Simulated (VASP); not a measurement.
# LiHPd (P4/mmm) in VASP: notebook, part 2 of 2

VASP 6.6.1.

## 3. Single point, r2SCAN

POSCAR

```
LiHPd
1.0
    2.7794667000      0.0000000000      0.0000000000
    0.0000000000      2.7794667000      0.0000000000
    0.0000000000      0.0000000000      3.9043154300
Li H Pd
1 1 1
Direct
    0.5000000000      0.5000000000      0.5000000000
    0.5000000000      0.5000000000      0.0000000000
    0.0000000000      0.0000000000      0.0000000000
```

INCAR.step1

```
SYSTEM = LiHPd
  PREC = Accurate
  ENCUT = 520
  ISMEAR = 0
  SIGMA = 0.1
  LREAL = .False.
  LASPH = .True.
  NELM = 60
  NBANDS = 14
  GGA = PE
  ALGO = Normal
  EDIFF = 1E-4
  LWAVE = .True.
  LCHARG = .False.
```

INCAR.step2

```
SYSTEM = LiHPd
  PREC = Accurate
  ENCUT = 520
  EDIFF = 1E-7
  ISMEAR = 0
  SIGMA = 0.1
  LREAL = .False.
  LASPH = .True.
  NELM = 60
  ALGO = Normal
  ISIF = 2
  LWAVE = .False.
  LCHARG = .True.
  METAGGA = R2SCAN
  LMIXTAU = .True.
  LELF = .True.
  LVHAR = .True.
  NBANDS = 14
  ISTART = 1
```

KPOINTS

```
regular mesh
0
Gamma
  16 16 12
  0 0 0
```

Potentials or basis: VASP PAW PBE potentials, release 64 (Li_sv, H, Pd).

The run is started by

```bash
$ cat potpaw_PBE.64/Li_sv/POTCAR potpaw_PBE.64/H/POTCAR potpaw_PBE.64/Pd/POTCAR > POTCAR
$ cp INCAR.step1 INCAR
$ mpirun -np 1 vasp_std > vasp.out
$ cp INCAR.step2 INCAR
$ mpirun -np 1 vasp_std > vasp.out
```

OUTCAR:

```text
SYSTEM = LiHPd
   PREC = Accurate
   ENCUT = 520
   EDIFF = 1E-7
   ISMEAR = 0
   LREAL = .False.
   LASPH = .True.
   NELM = 60
   ISIF = 2
   METAGGA = R2SCAN
   ISTART = 1

 ion  position               nearest neighbor table
   1  0.500  0.500  0.500-   3 2.77   3 2.77   3 2.77   3 2.77   3 2.77   3 2.77   3 2.77   3 2.77

   2  0.500  0.500  0.000-   3 1.97   3 1.97   3 1.97   3 1.97
   3  0.000  0.000  0.000-   2 1.97   2 1.97   2 1.97   2 1.97   1 2.77   1 2.77   1 2.77   1 2.77
                             1 2.77   1 2.77   1 2.77   1 2.77

  LATTYP: Found a simple tetragonal cell.
 ALAT       =     2.7794667000
 C/A-ratio  =     1.4046994807

  Lattice vectors:

 A1 = (   2.7794667000,   0.0000000000,   0.0000000000)
 A2 = (   0.0000000000,   2.7794667000,   0.0000000000)
 A3 = (   0.0000000000,   0.0000000000,   3.9043154300)

Analysis of symmetry for initial positions (statically):
=====================================================================
 Subroutine PRICEL returns:
 Original cell was already a primitive cell.

 Routine SETGRP: Setting up the symmetry group for a
 simple tetragonal supercell.

[... 186 lines left out ...]
      9      12.0733      0.00000
     10      17.2942      0.00000
     11      17.2942      0.00000
     12      21.8798      0.00000
     13      22.2569      0.00000
     14      26.2121      0.00000
[... 377 lines left out ...]
      1     -41.2850      2.00000
      2      -0.1610      2.00000
      3       1.7414      2.00000
      4       2.0369      2.00000
      5       2.6227      2.00000
      6       4.0530      2.00000
      7       4.1036      2.00000
      8       7.5344      0.00000
      9      13.0481      0.00000
     10      15.1344      0.00000
     11      15.5168      0.00000
     12      17.9135      0.00000
     13      21.3931      0.00000
     14      21.5871      0.00000

 [... further k-points ...]

------------------------ aborting loop because EDIFF is reached ----------------------------------------

  FORCE on cell =-STRESS in cart. coord.  units (eV):
  Direction    XX          YY          ZZ          XY          YZ          ZX
  --------------------------------------------------------------------------------------
  -------------------------------------------------------------------------------------
  Total       -0.0799994     -0.0799994      0.0548405      0.0000000     -0.0000000      0.0000000
  in kB       -4.2494193     -4.2494193      2.9130253      0.0000000     -0.0000000      0.0000000
  external PRESSURE =      -1.8619378 kB  Pullay stress =       0.0000000 kB

 VOLUME and BASIS-vectors are now :
 -----------------------------------------------------------------------------
  energy-cutoff  :      520.00
  volume of cell :       30.16
      direct lattice vectors                 reciprocal lattice vectors
     2.779466700  0.000000000  0.000000000     0.359781249  0.000000000  0.000000000
     0.000000000  2.779466700  0.000000000     0.000000000  0.359781249  0.000000000
     0.000000000  0.000000000  3.904315430     0.000000000  0.000000000  0.256126847

 POSITION                                       TOTAL-FORCE (eV/Angst)
 -----------------------------------------------------------------------------------
      1.38973      1.38973      1.95216         0.000000      0.000000      0.000000
      1.38973      1.38973      0.00000         0.000000      0.000000      0.000000
      0.00000      0.00000      0.00000         0.000000      0.000000      0.000000
 -----------------------------------------------------------------------------------
    total drift:                                0.000000      0.000000      0.000000

  FREE ENERGIE OF THE ION-ELECTRON SYSTEM (eV)
  ---------------------------------------------------
  free  energy   TOTEN  =       -30.0239871648 eV

  energy  without entropy=      -30.0217439968  energy(sigma->0) =      -30.02286558
```

OUTCAR.step1:

```text
SYSTEM = LiHPd
   PREC = Accurate
   ENCUT = 520
   ISMEAR = 0
   LREAL = .False.
   LASPH = .True.
[... 636 lines left out ...]
      1.38973      1.38973      1.95216         0.000000      0.000000      0.000000
      1.38973      1.38973      0.00000         0.000000      0.000000      0.000000
      0.00000      0.00000      0.00000         0.000000      0.000000      0.000000
 -----------------------------------------------------------------------------------
    total drift:                                0.000000      0.000000      0.000000

  FREE ENERGIE OF THE ION-ELECTRON SYSTEM (eV)
  ---------------------------------------------------
  free  energy   TOTEN  =       -11.7211266893 eV

  energy  without entropy=      -11.7187289884  energy(sigma->0) =      -11.71992784
```

OSZICAR.step1:

```text
N       E                     dE             d eps       ncg     rms          rms(c)
DAV:   1     0.629152623932E+02    0.62915E+02   -0.64363E+03  8820   0.992E+02
DAV:   2    -0.819249854636E+01   -0.71108E+02   -0.66101E+02 10914   0.218E+02
DAV:   3    -0.122561153026E+02   -0.40636E+01   -0.40178E+01 15510   0.400E+01
DAV:   4    -0.123237014811E+02   -0.67586E-01   -0.67529E-01 10296   0.533E+00
DAV:   5    -0.123244440633E+02   -0.74258E-03   -0.74257E-03 11792   0.456E-01    0.780E+00
DAV:   6    -0.118305213730E+02    0.49392E+00   -0.38920E+00 10032   0.142E+01    0.341E+00
DAV:   7    -0.117356943728E+02    0.94827E-01   -0.38891E-01  9732   0.473E+00    0.182E+00
DAV:   8    -0.117216579631E+02    0.14036E-01   -0.13557E-02 11882   0.760E-01    0.375E-01
DAV:   9    -0.117211780603E+02    0.47990E-03   -0.33686E-03 10344   0.420E-01    0.812E-02
DAV:  10    -0.117211266893E+02    0.51371E-04   -0.21202E-04 10512   0.109E-01
   1 F= -.11721127E+02 E0= -.11719928E+02  d E =-.239770E-02
```

Wall time 20 min (1 thread of Oxide Virtual Turin-like, shared host); peak memory 0.24 GiB.

What came out:

* Free energy: -30.0240 eV
* Band gap on the k mesh: zero (bands 7 and 8 overlap by 6.26 eV)

Levels at points of the mesh, in eV from the Fermi level:
```tsv
k point	band 5	band 6	band 7	band 8	band 9	band 10
(0.00, 0.00, 0.00)	-2.27	-2.27	-1.79	1.48	5.65	10.87
(0.50, 0.00, 0.00)	-3.94	-3.23	-2.07	1.06	6.90	8.04
(0.50, 0.50, 0.00)	-2.93	-0.69	1.69	1.69	4.63	6.52
(0.00, 0.00, 0.50)	-2.54	-2.40	-2.40	-1.79	10.60	13.43
(0.50, 0.00, 0.50)	-3.20	-2.23	-2.16	-0.14	3.33	7.23
(0.50, 0.50, 0.50)	-2.11	-0.69	4.41	4.47	4.47	5.94
```

Caveat: the cutoff is under 1.25 times the usual one of these potentials, so pressure, stress and relaxed cells hold a basis-set (Pulay) error; the PAW data sets were made with another functional, which shifts forces and pressure a little.

## 4. Single point, r2SCAN

POSCAR is that of step 3.

INCAR.step1

```
PREC = Accurate
ENCUT = 520
ISMEAR = 0
SIGMA = 0.1
LREAL = F
LASPH = T
NELM = 100
NBANDS = 14
GGA = PE
ALGO = Normal
EDIFF = 1E-4
LWAVE = T
LCHARG = F
```

INCAR.step2

```
PREC = Accurate
ENCUT = 520
EDIFF = 1E-7
ISMEAR = 0
SIGMA = 0.1
LREAL = F
LASPH = T
NELM = 100
ALGO = Normal
ISIF = 2
LWAVE = F
LCHARG = F
METAGGA = R2SCAN
LMIXTAU = T
NBANDS = 14
ISTART = 1
```

KPOINTS

```
Automatic mesh
0
Gamma
  22 22 16
```

The run is started by

```bash
$ cat potpaw_PBE.64/Li_sv/POTCAR potpaw_PBE.64/H/POTCAR potpaw_PBE.64/Pd/POTCAR > POTCAR
$ cp INCAR.step1 INCAR
$ mpirun -np 1 vasp_std > vasp.out
$ cp INCAR.step2 INCAR
$ mpirun -np 1 vasp_std > vasp.out
```

Run time: 31 min. Hardware: 1 thread of Oxide Virtual Turin-like, shared host; peak memory 0.39 GiB.

Results (log left out):

* Free energy: -30.0235 eV
* Band gap on the k mesh: zero (bands 7 and 8 overlap by 6.27 eV)

Levels at points of the mesh, in eV from the Fermi level:
| k point | band 4 | band 5 | band 6 | band 7 | band 8 | band 9 | band 10 | band 11 |
| --- | --- | --- | --- | --- | --- | --- | --- | --- |
| (0.00, 0.00, 0.00) | -4.62 | -2.24 | -2.24 | -1.76 | 1.51 | 5.67 | 10.89 | 10.89 |
| (0.50, 0.00, 0.00) | -4.46 | -3.92 | -3.20 | -2.05 | 1.09 | 6.92 | 8.06 | 9.19 |
| (0.50, 0.50, 0.00) | -3.73 | -2.91 | -0.66 | 1.71 | 1.71 | 4.66 | 6.54 | 8.44 |
| (0.00, 0.00, 0.50) | -2.69 | -2.52 | -2.38 | -2.38 | -1.76 | 10.63 | 13.45 | 14.01 |
| (0.50, 0.00, 0.50) | -4.76 | -3.17 | -2.21 | -2.13 | -0.12 | 3.35 | 7.25 | 11.83 |
| (0.50, 0.50, 0.50) | -4.28 | -2.09 | -0.66 | 4.44 | 4.49 | 4.49 | 5.96 | 6.90 |

Caveat: the cutoff is under 1.25 times the usual one of these potentials, so pressure, stress and relaxed cells hold a basis-set (Pulay) error; the PAW data sets were made with another functional, which shifts forces and pressure a little.

## 5. The runs side by side

```tsv
potentials or basis	k mesh	cutoff (eV)	gap on the mesh (eV)
VASP PAW PBE potentials, release 64 (Li_sv, H, Pd_sv_GW)	14 × 14 × 10	830	none
VASP PAW PBE potentials, release 64 (Li_sv, H, Pd)	16 × 16 × 12	520	none
VASP PAW PBE potentials, release 64 (Li_sv, H, Pd)	22 × 22 × 16	520	none
```

Alike in all rows: task single point; level r2SCAN; no spin polarisation; cell as given; smearing gaussian 0.1 eV.

Caveats: the PAW data sets were made with another functional, which shifts forces and pressure a little; the cutoff is under 1.25 times the usual one of these potentials, so pressure, stress and relaxed cells hold a basis-set (Pulay) error (at least some runs).

Total energies depend on the potentials used, so only differences within one code and one set of settings carry meaning.
